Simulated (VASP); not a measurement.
Here is a VASP 6.6.1 calculation.

The input INCAR:

```
SYSTEM = TaW
PREC     = Accurate       ! precision mode
ENCUT    = 520            ! plane-wave cutoff, eV
EDIFF    = 1E-6           ! SCF threshold, eV
ISMEAR   = -1             ! smearing method
SIGMA    = 0.05           ! smearing width, eV
LREAL    = .False.        ! projectors in reciprocal space
LASPH    = .True.         ! aspherical terms in the spheres
NELM     = 80             ! most SCF steps
ALGO     = Normal         ! electronic algorithm
ISIF     = 2              ! what is computed and relaxed
LWAVE    = .False.        ! write WAVECAR
LCHARG   = .False.        ! write CHGCAR
LDIPOL   = .True.       
IDIPOL   = 3            
DIPOL    = 0.5 0.5 0.500
GGA      = RE             ! functional
IBRION   = 2              ! ionic algorithm
NSW      = 40             ! ionic steps
EDIFFG   = -0.01          ! ionic threshold
```

KPOINTS

```
regular mesh
0
Gamma
  7 7 1
  0 0 0
```

Contents of POSCAR:

```
TaW
1.0
    2.8156310853      0.0000000000      0.0000000000
   -0.9649541523      2.6451166123      0.0000000000
    0.0000000000      0.0000000000     26.3034960250
W Ta
3 3
Selective dynamics
Direct
    0.5000000000      0.5000000000      0.2851332003  F F F
    0.5000000000      0.5000000000      0.4570266401  F F F
    0.5000000000      0.5000000000      0.6289200798  T T T
    0.0000000000      0.0000000000      0.3710799202  F F F
    0.0000000000      0.0000000000      0.5429733599  T T T
    0.0000000000      0.0000000000      0.7148667997  T T T
```

Potentials or basis: VASP PAW PBE potentials, release 64 (W_sv, Ta_pv).

Run with:

```bash
$ cat potpaw_PBE.64/W_sv/POTCAR potpaw_PBE.64/Ta_pv/POTCAR > POTCAR
$ mpirun -np 1 vasp_std > vasp.out
```

Question: Predict the energy gained by relaxing.

Answer: 2.4 meV/atom.

Question: Estimate the band gap on the k mesh.

Answer: None (metal or under the smearing width).

The path:
```
step  energy change (eV)  largest force (eV/Å)  pressure (GPa)
   1              0.0000                0.5089           -0.73
   2             -0.0066                0.5111           -0.67
   3             -0.0066                0.5123           -0.67
   4             -0.0079                0.5079           -0.71
   5             -0.0106                0.4982           -0.85
   6             -0.0104                0.4801           -1.10
   7             -0.0114                0.4893           -0.97
   8             -0.0126                0.4913           -1.07
   9             -0.0142                0.4950           -1.36
  10             -0.0142                0.4969           -1.37
```

Caveat: the PAW data sets were made with another functional, which shifts forces and pressure a little. Spin-orbit coupling is left out, which matters for the levels of Ta, W.

Time and hardware: the revPBE relaxation behind this (6 atoms in its input) took 13 min of wall time on one MPI rank of Intel Xeon Platinum 8559C (Emerald Rapids). The host was shared with other jobs.
